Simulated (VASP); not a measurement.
# Ca3GeN (Cmmm) in VASP: notebook

Runs on Ca3GeN. Level: PBEsol. Tasks: single point.

Program: VASP 6.6.1. These are calculated values, not measurements. Logs are shortened: lines on timing, memory, paths and dates and some standing lists are left out, and cuts for length are marked.

### Step 1. The cell of the first run

Symmetry: Cmmm, No. 65, orthorhombic system. Conventional cell: a = 6.476 Å, b = 6.980 Å, c = 4.757 Å, α = 90.00°, β = 90.00°, γ = 90.00°. Ca (site symmetry mmm) has 2 N at 2.38 Å within 3.1 Å. Ca (site symmetry 2/m) has 2 N at 2.38 Å within 3.1 Å. Ge (site symmetry mmm) has 12 Ca at 3.24 to 3.49 Å and 8 N at 4.02 to 4.22 Å within 4.3 Å. Within 3.1 Å of N (site symmetry mmm) lie 6 Ca at 2.38 Å.

### Step 2. Single point, PBEsol (strain -0.0750 x Voigt [0, 0, 0, 1, 0, 0])

INCAR reads:

```
PREC = Accurate
ENCUT = 520
EDIFF = 1E-6
ISMEAR = 0
SIGMA = 0.15
LREAL = False
LASPH = True
NELM = 60
ALGO = Normal
ISIF = 2
LWAVE = False
LCHARG = False
GGA = PS
NBANDS = 32
```

KPOINTS reads:

```
Automatic mesh
0
Gamma
  10 10 10
```

POSCAR reads:

```
Ca3GeN
1.0
    4.7573000000      0.0000000000      0.0000000000
    0.0000000000      4.7573000000     -0.1783987500
    0.0000000000     -0.1783987500      4.7573000000
Ca Ge N
3 1 1
Direct
    0.0000000000      0.5000000000      0.5000000000
    0.5000000000      0.0000000000      0.5000000000
    0.5000000000      0.5000000000      0.0000000000
    0.0000000000      0.0000000000      0.0000000000
    0.5000000000      0.5000000000      0.5000000000
```

Potentials or basis: VASP PAW PBE potentials, release 64 (Ca_sv, Ge_d, N).

Started as:

```console
> cat potpaw_PBE.64/Ca_sv/POTCAR potpaw_PBE.64/Ge_d/POTCAR potpaw_PBE.64/N/POTCAR > POTCAR
> mpirun -np 1 vasp_std > vasp.out
```

OUTCAR:

```text
PREC = Accurate
   ENCUT = 520
   EDIFF = 1E-6
   ISMEAR = 0
   LREAL = False
   LASPH = True
   NELM = 60
   ISIF = 2
   GGA = PS

 ion  position               nearest neighbor table
   1  0.000  0.500  0.500-   5 2.38   5 2.38
   2  0.500  0.000  0.500-   5 2.38   5 2.38
   3  0.500  0.500  0.000-   5 2.38   5 2.38
   4  0.000  0.000  0.000-
   5  0.500  0.500  0.500-   1 2.38   1 2.38   3 2.38   3 2.38   2 2.38   2 2.38

  LATTYP: Found a base centered orthorhombic cell.
 ALAT       =     6.4755442485
 B/A-ratio  =     1.0779220779
 C/A-ratio  =     0.7346563960

  Lattice vectors:

 A1 = (   0.0000000000,   4.7573000000,  -0.1783987500)
 A2 = (   0.0000000000,  -0.1783987500,   4.7573000000)
 A3 = (   4.7573000000,   0.0000000000,   0.0000000000)

Analysis of symmetry for initial positions (statically):
=====================================================================
 Subroutine PRICEL returns:
 Original cell was already a primitive cell.

 Routine SETGRP: Setting up the symmetry group for a
 base centered orthorhombic supercell.

 Subroutine GETGRP returns: Found  8 space group operations
 (whereof  8 operations were pure point group operations)
 out of a pool of  8 trial point group operations.

The static configuration has the point symmetry D_2h.

Analysis of symmetry for dynamics (positions and initial velocities):
=====================================================================
 Subroutine PRICEL returns:
 Original cell was already a primitive cell.

 Routine SETGRP: Setting up the symmetry group for a
 base centered orthorhombic supercell.

 Subroutine GETGRP returns: Found  8 space group operations
 (whereof  8 operations were pure point group operations)
 out of a pool of  8 trial point group operations.

The dynamic configuration has the point symmetry D_2h.

 Subroutine INISYM returns: Found  8 space group operations
 (whereof  8 operations are pure point group operations),
 and found     1 'primitive' translations

----------------------------------------------------------------------------------------

                                     Primitive cell

  volume of cell :     107.5153

  direct lattice vectors                    reciprocal lattice vectors
     4.757300000  0.000000000  0.000000000     0.210203267  0.000000000  0.000000000
     0.000000000  4.757300000 -0.178398750     0.000000000  0.210499281  0.007893723
     0.000000000 -0.178398750  4.757300000     0.000000000  0.007893723  0.210499281

  length of vectors
     4.757300000  4.760643801  4.760643801     0.210203267  0.210647236  0.210647236

  position of ions in fractional coordinates (direct lattice)
     0.000000000  0.500000000  0.500000000
     0.500000000  1.000000000  0.500000000
     0.500000000  0.500000000  1.000000000
     0.000000000  0.000000000  0.000000000
     0.500000000  0.500000000  0.500000000

  ion indices of the primitive-cell ions
   primitive index   ion index
                 1           1
                 2           2
                 3           3
                 4           4
                 5           5

----------------------------------------------------------------------------------------

 KPOINTS: Automatic mesh

Automatic generation of k-mesh.
 Grid dimensions read from file:
 generate k-points for:   10   10   10

 Generating k-lattice:

  Cartesian coordinates                     Fractional coordinates (reciprocal lattice)
     0.021020327  0.000000000  0.000000000     0.100000000  0.000000000  0.000000000
     0.000000000  0.021049928  0.000789372     0.000000000  0.100000000 -0.000000000
     0.000000000  0.000789372  0.021049928     0.000000000 -0.000000000  0.100000000

  Length of vectors
     0.021020327  0.021064724  0.021064724

  Shift w.r.t. Gamma in fractional coordinates (k-lattice)
     0.000000000  0.000000000  0.000000000

 Subroutine IBZKPT returns following result:
 ===========================================

 Found    186 irreducible k-points:

 Following reciprocal coordinates:
            Coordinates               Weight
  0.000000  0.000000  0.000000      1.000000
  0.100000  0.000000  0.000000      2.000000
  0.200000  0.000000  0.000000      2.000000
  0.300000  0.000000  0.000000      2.000000
  0.400000  0.000000  0.000000      2.000000
  0.500000  0.000000  0.000000      1.000000
[... 16 lines left out ...]
  0.400000  0.300000 -0.000000      8.000000
  0.500000  0.300000 -0.000000      4.000000
 [... further k-points ...]
   k-points           NKPTS =    186   k-points in BZ     NKDIM =    186   number of bands    NBANDS=     32
   number of dos      NEDOS =    301   number of ions     NIONS =      5
   total plane-waves  NPLWV =  46656
   dimension x,y,z NGX =    36 NGY =   36 NGZ =   36
   dimension x,y,z NGXF=    72 NGYF=   72 NGZF=   72
   ions per type =               3   1   1
   NGX,Y,Z   is equivalent  to a cutoff of  12.58, 12.57, 12.57 a.u.
   NGXF,Y,Z  is equivalent  to a cutoff of  25.16, 25.14, 25.14 a.u.
 SYSTEM =  unknown system
   PREC   = accura    normal or accurate (medium, high low for compatibility)
   ISTART =      0    job   : 0-new  1-cont  2-samecut
   ICHARG =      2    charge: 1-file 2-atom 10-const
   ISPIN  =      1    spin polarized calculation?
   LNONCOLLINEAR =      F non collinear calculations
   LSORBIT =      F    spin-orbit coupling
   LASPH  =      T    aspherical Exc in radial PAW
   ENCUT  =  520.0 eV  38.22 Ry    6.18 a.u.   8.85  8.85  8.85*2*pi/ulx,y,z
   NELM   =     60;   NELMIN=  2; NELMDL= -5     # of ELM steps
   EDIFF  = 0.1E-05   stopping-criterion for ELM
   LREAL  =      F    real-space projection
   EDIFFG = 0.1E-04   stopping-criterion for IOM
   NSW    =      0    number of steps for IOM
   IBRION =     -1    ionic relax: 0-MD 1-quasi-New 2-CG
   NFREE  =      0    steps in history (QN), initial steepest desc. (CG)
   ISIF   =      2    stress and relaxation
   ISYM   =      2    0-nonsym 1-usesym 2-fastsym
   POTIM  = 0.5000    time-step for ionic-motion
   TEBEG  =    0.0;   TEEND  =   0.0 temperature during run
   PSTRESS=    0.0 pullay stress
   NELECT =      49.0000    total number of electrons
   NUPDOWN=      -1.0000    fix difference up-down
   EMIN   =  10.00;   EMAX   =-10.00  energy-range for DOS
   EFERMI =   0.00;   METHOD = LEGACY
   ISMEAR =     0;   SIGMA  =   0.15  broadening in eV -4-tet -1-fermi 0-gaus
   EFERMI_NEDOS =   21; number of points for ismear=-14 and -15
   IALGO  =     38    algorithm
   IMIX   =      4    mixing-type and parameters
     AMIX     =   0.40;   BMIX     =  1.00
     AMIX_MAG =   1.60;   BMIX_MAG =  1.00
  volume/ion in A,a.u.               =      21.50       145.11
  Fermi-wavevector in a.u.,A,eV,Ry     =   1.259844  2.380760 21.595254  1.587206
  Thomas-Fermi vector in A             =   2.393383
   LORBIT       =      0    0 simple, 1 ext, 2 COOP (PROOUT), +10 PAW based schemes
   GGA     = PS    functional components
   LHFCALC =     F    Hartree Fock is set to
   AEXX    =    0.0000 exact exchange contribution
   IVDW    =     0    specifies the selected vdW correction
   LEPSILON=     F    determine dielectric tensor
   LRPA    =     F    only Hartree local field effects (RPA)
 non-spin polarized calculation
 Gauss-broadening in eV      SIGMA  =   0.15
  energy-cutoff  :      520.00
  volume of cell :      107.52
 maximum number of plane-waves:      2915
 NGX is ok and might be reduce to    36
   NGX = 17   NGY = 17   NGZ = 17

 number of electron      48.9999994 magnetization

 Free energy of the ion-electron system (eV)
  ---------------------------------------------------
  ext. energy  EPLUGINS =         0.00000000
  ---------------------------------------------------
  free energy    TOTEN  =       -23.85396390 eV

  energy without entropy =      -23.80999849  energy(sigma->0) =      -23.83198119

 E-fermi :   3.1374     XC(G=0):  -9.8153

 val. band max:        3.1365681685   @ k =   0.1000   0.1000   0.1000
 cond. band min:       3.1384774540   @ k =   0.2000   0.4000   0.0000
 fundamental gap:      0.0019092855
 Fermi energy:         3.1374139664

 k-point     1 :       0.0000    0.0000    0.0000
  band No.  band energies     occupation
      1     -36.3882      2.00000
      2     -36.2880      2.00000
      3     -36.2608      2.00000
      4     -19.9704      2.00000
      5     -19.9689      2.00000
      6     -19.9665      2.00000
[... 24 lines left out ...]
     31       5.8494      0.00000
     32       7.8711      0.00000

 k-point     2 :       0.1000    0.0000    0.0000
  band No.  band energies     occupation
      1     -36.3863      2.00000
      2     -36.2879      2.00000
      3     -36.2626      2.00000
      4     -19.9704      2.00000
      5     -19.9690      2.00000
      6     -19.9666      2.00000
[... 24 lines left out ...]
     31       6.2033      0.00000
     32       7.9489      0.00000

 k-point     3 :       0.2000    0.0000    0.0000
  band No.  band energies     occupation
      1     -36.3811      2.00000
      2     -36.2879      2.00000
      3     -36.2677      2.00000
      4     -19.9703      2.00000
      5     -19.9694      2.00000
      6     -19.9670      2.00000
[... 24 lines left out ...]
     31       6.9319      0.00000
     32       7.9404      0.00000

 k-point     4 :       0.3000    0.0000    0.0000
  band No.  band energies     occupation
      1     -36.3739      2.00000
      2     -36.2878      2.00000
      3     -36.2747      2.00000
      4     -19.9703      2.00000
      5     -19.9698      2.00000
      6     -19.9675      2.00000
[... 24 lines left out ...]
     31       7.3217      0.00000
     32       7.7139      0.00000

 k-point     5 :       0.4000    0.0000    0.0000
  band No.  band energies     occupation
      1     -36.3672      2.00000
      2     -36.2877      2.00000
      3     -36.2812      2.00000
      4     -19.9702      2.00000
      5     -19.9701      2.00000
      6     -19.9679      2.00000
[... 584 lines left out ...]
     31       7.8165      0.00000
     32       7.9760      0.00000

 k-point    22 :       0.3000    0.3000   -0.0000
  band No.  band energies     occupation
      1     -36.3559      2.00000
      2     -36.3044      2.00000
      3     -36.2753      2.00000
      4     -19.9715      2.00000
      5     -19.9697      2.00000
      6     -19.9674      2.00000
[... 24 lines left out ...]
     31       7.9007      0.00000
     32       8.1161      0.00000

 k-point    23 :       0.4000    0.3000   -0.0000
  band No.  band energies     occupation
      1     -36.3506      2.00000
      2     -36.3037      2.00000
      3     -36.2811      2.00000
      4     -19.9714      2.00000
      5     -19.9699      2.00000
      6     -19.9675      2.00000
[... 24 lines left out ...]
     31       7.6384      0.00000
     32       8.1224      0.00000

 k-point    24 :       0.5000    0.3000   -0.0000
  band No.  band energies     occupation
      1     -36.3483      2.00000
      2     -36.3032      2.00000
      3     -36.2837      2.00000
      4     -19.9714      2.00000
      5     -19.9699      2.00000
      6     -19.9675      2.00000
[... 24 lines left out ...]
     31       7.5026      0.00000
     32       8.1419      0.00000

 [... further k-points ...]

------------------------ aborting loop because EDIFF is reached ----------------------------------------

  FORCE on cell =-STRESS in cart. coord.  units (eV):
  Direction    XX          YY          ZZ          XY          YZ          ZX
  --------------------------------------------------------------------------------------
  -------------------------------------------------------------------------------------
  Total        0.0481590      0.2260781      0.2260781      0.0000000      2.2277649      0.0000000
  in kB        0.7176587      3.3689818      3.3689818      0.0000000     33.1978129      0.0000000
  external PRESSURE =       2.4852074 kB  Pullay stress =       0.0000000 kB

 VOLUME and BASIS-vectors are now :
 -----------------------------------------------------------------------------
  energy-cutoff  :      520.00
  volume of cell :      107.52
      direct lattice vectors                 reciprocal lattice vectors
     4.757300000  0.000000000  0.000000000     0.210203267  0.000000000  0.000000000
     0.000000000  4.757300000 -0.178398750     0.000000000  0.210499281  0.007893723
     0.000000000 -0.178398750  4.757300000     0.000000000  0.007893723  0.210499281

 POSITION                                       TOTAL-FORCE (eV/Angst)
 -----------------------------------------------------------------------------------
      0.00000      2.28945      2.28945         0.000000     -0.000000     -0.000000
      2.37865     -0.08920      2.37865         0.000000     -0.000000     -0.000000
      2.37865      2.37865     -0.08920         0.000000      0.000000      0.000000
      0.00000      0.00000      0.00000         0.000000     -0.000000     -0.000000
      2.37865      2.28945      2.28945         0.000000     -0.000000      0.000000
 -----------------------------------------------------------------------------------
    total drift:                                0.000000      0.000000      0.000000

  FREE ENERGIE OF THE ION-ELECTRON SYSTEM (eV)
  ---------------------------------------------------
  free  energy   TOTEN  =       -23.8539638968 eV

  energy  without entropy=      -23.8099984855  energy(sigma->0) =      -23.83198119
```

Run time: 5 min. Hardware: 1 thread of AMD EPYC 9R45 (Zen 5), shared host; peak memory 0.61 GiB.

What came out:

| Quantity | Value |
| --- | --- |
| Free energy | -23.8540 eV |
| Pressure | 0.2 GPa |
| Band gap on the k mesh | zero (an odd number of electrons rules out a gap without spin polarisation) |

Caveat: the cell differs from its parent crystal (strain -0.0750 x Voigt [0, 0, 0, 1, 0, 0]); the PAW data sets were made with another functional, which shifts forces and pressure a little.

### Step 3. Single point, PBEsol (strain +0.0375 x Voigt [0, 0, 0, 1, 0, 0])

INCAR reads:

```
ALGO = Normal
EDIFF = 1E-6
ENCUT = 520
GGA = PS
ISIF = 2
ISMEAR = 0
LASPH = True
LCHARG = False
LREAL = False
LWAVE = False
NBANDS = 32
NELM = 80
PREC = Accurate
SIGMA = 0.15
```

KPOINTS reads:

```
k-points
0
Gamma
  10 10 10
```

Changes to POSCAR since step 2:

```diff
@@ -3,4 +3,4 @@
     4.7573000000      0.0000000000      0.0000000000
-    0.0000000000      4.7573000000     -0.1783987500
-    0.0000000000     -0.1783987500      4.7573000000
+    0.0000000000      4.7573000000      0.0891993750
+    0.0000000000      0.0891993750      4.7573000000
 Ca Ge N
```

Potentials or basis: VASP PAW PBE potentials, release 64 (Ca_sv, Ge_d, N).

Started as:

```console
> cat potpaw_PBE.64/Ca_sv/POTCAR potpaw_PBE.64/Ge_d/POTCAR potpaw_PBE.64/N/POTCAR > POTCAR
> mpirun -np 1 vasp_std > vasp.out
```

Run time: 5.4 min. Hardware: 1 thread of AMD EPYC 9R45 (Zen 5), shared host; peak memory 0.61 GiB.

It converged, with:

```
Free energy            : -23.9168 eV
Pressure               : 0.2 GPa
Band gap on the k mesh : zero (an odd number of electrons rules out a gap without spin polarisation)
```

Stress tensor (GPa, compression positive):
```
 0.12  0.00  0.00
 0.00  0.18 -1.65
 0.00 -1.65  0.18
```

Levels at points of the mesh, in eV from the Fermi level:
```
           k point  band 22  band 23  band 24  band 25  band 26  band 27  band 28  band 29
(0.00, 0.00, 0.00)    -0.64     1.08     1.12     1.15     1.15     1.17     2.08     2.09
(0.50, 0.00, 0.00)    -0.75    -0.73     0.00     0.04     2.27     2.69     3.21     3.80
(0.00, 0.50, 0.00)    -0.74    -0.74     0.01     0.02     2.27     2.71     3.24     3.81
(0.50, 0.50, 0.00)    -1.03    -0.76    -0.73    -0.14     3.12     3.46     3.50     3.82
(0.00, 0.50, 0.50)    -1.00    -0.86    -0.66    -0.13     3.13     3.47     3.52     3.64
(0.50, 0.50, 0.50)    -2.37    -0.74    -0.67    -0.61     2.66     2.81     2.98     4.02
```

Caveat: the cell differs from its parent crystal (strain +0.0375 x Voigt [0, 0, 0, 1, 0, 0]); the PAW data sets were made with another functional, which shifts forces and pressure a little.
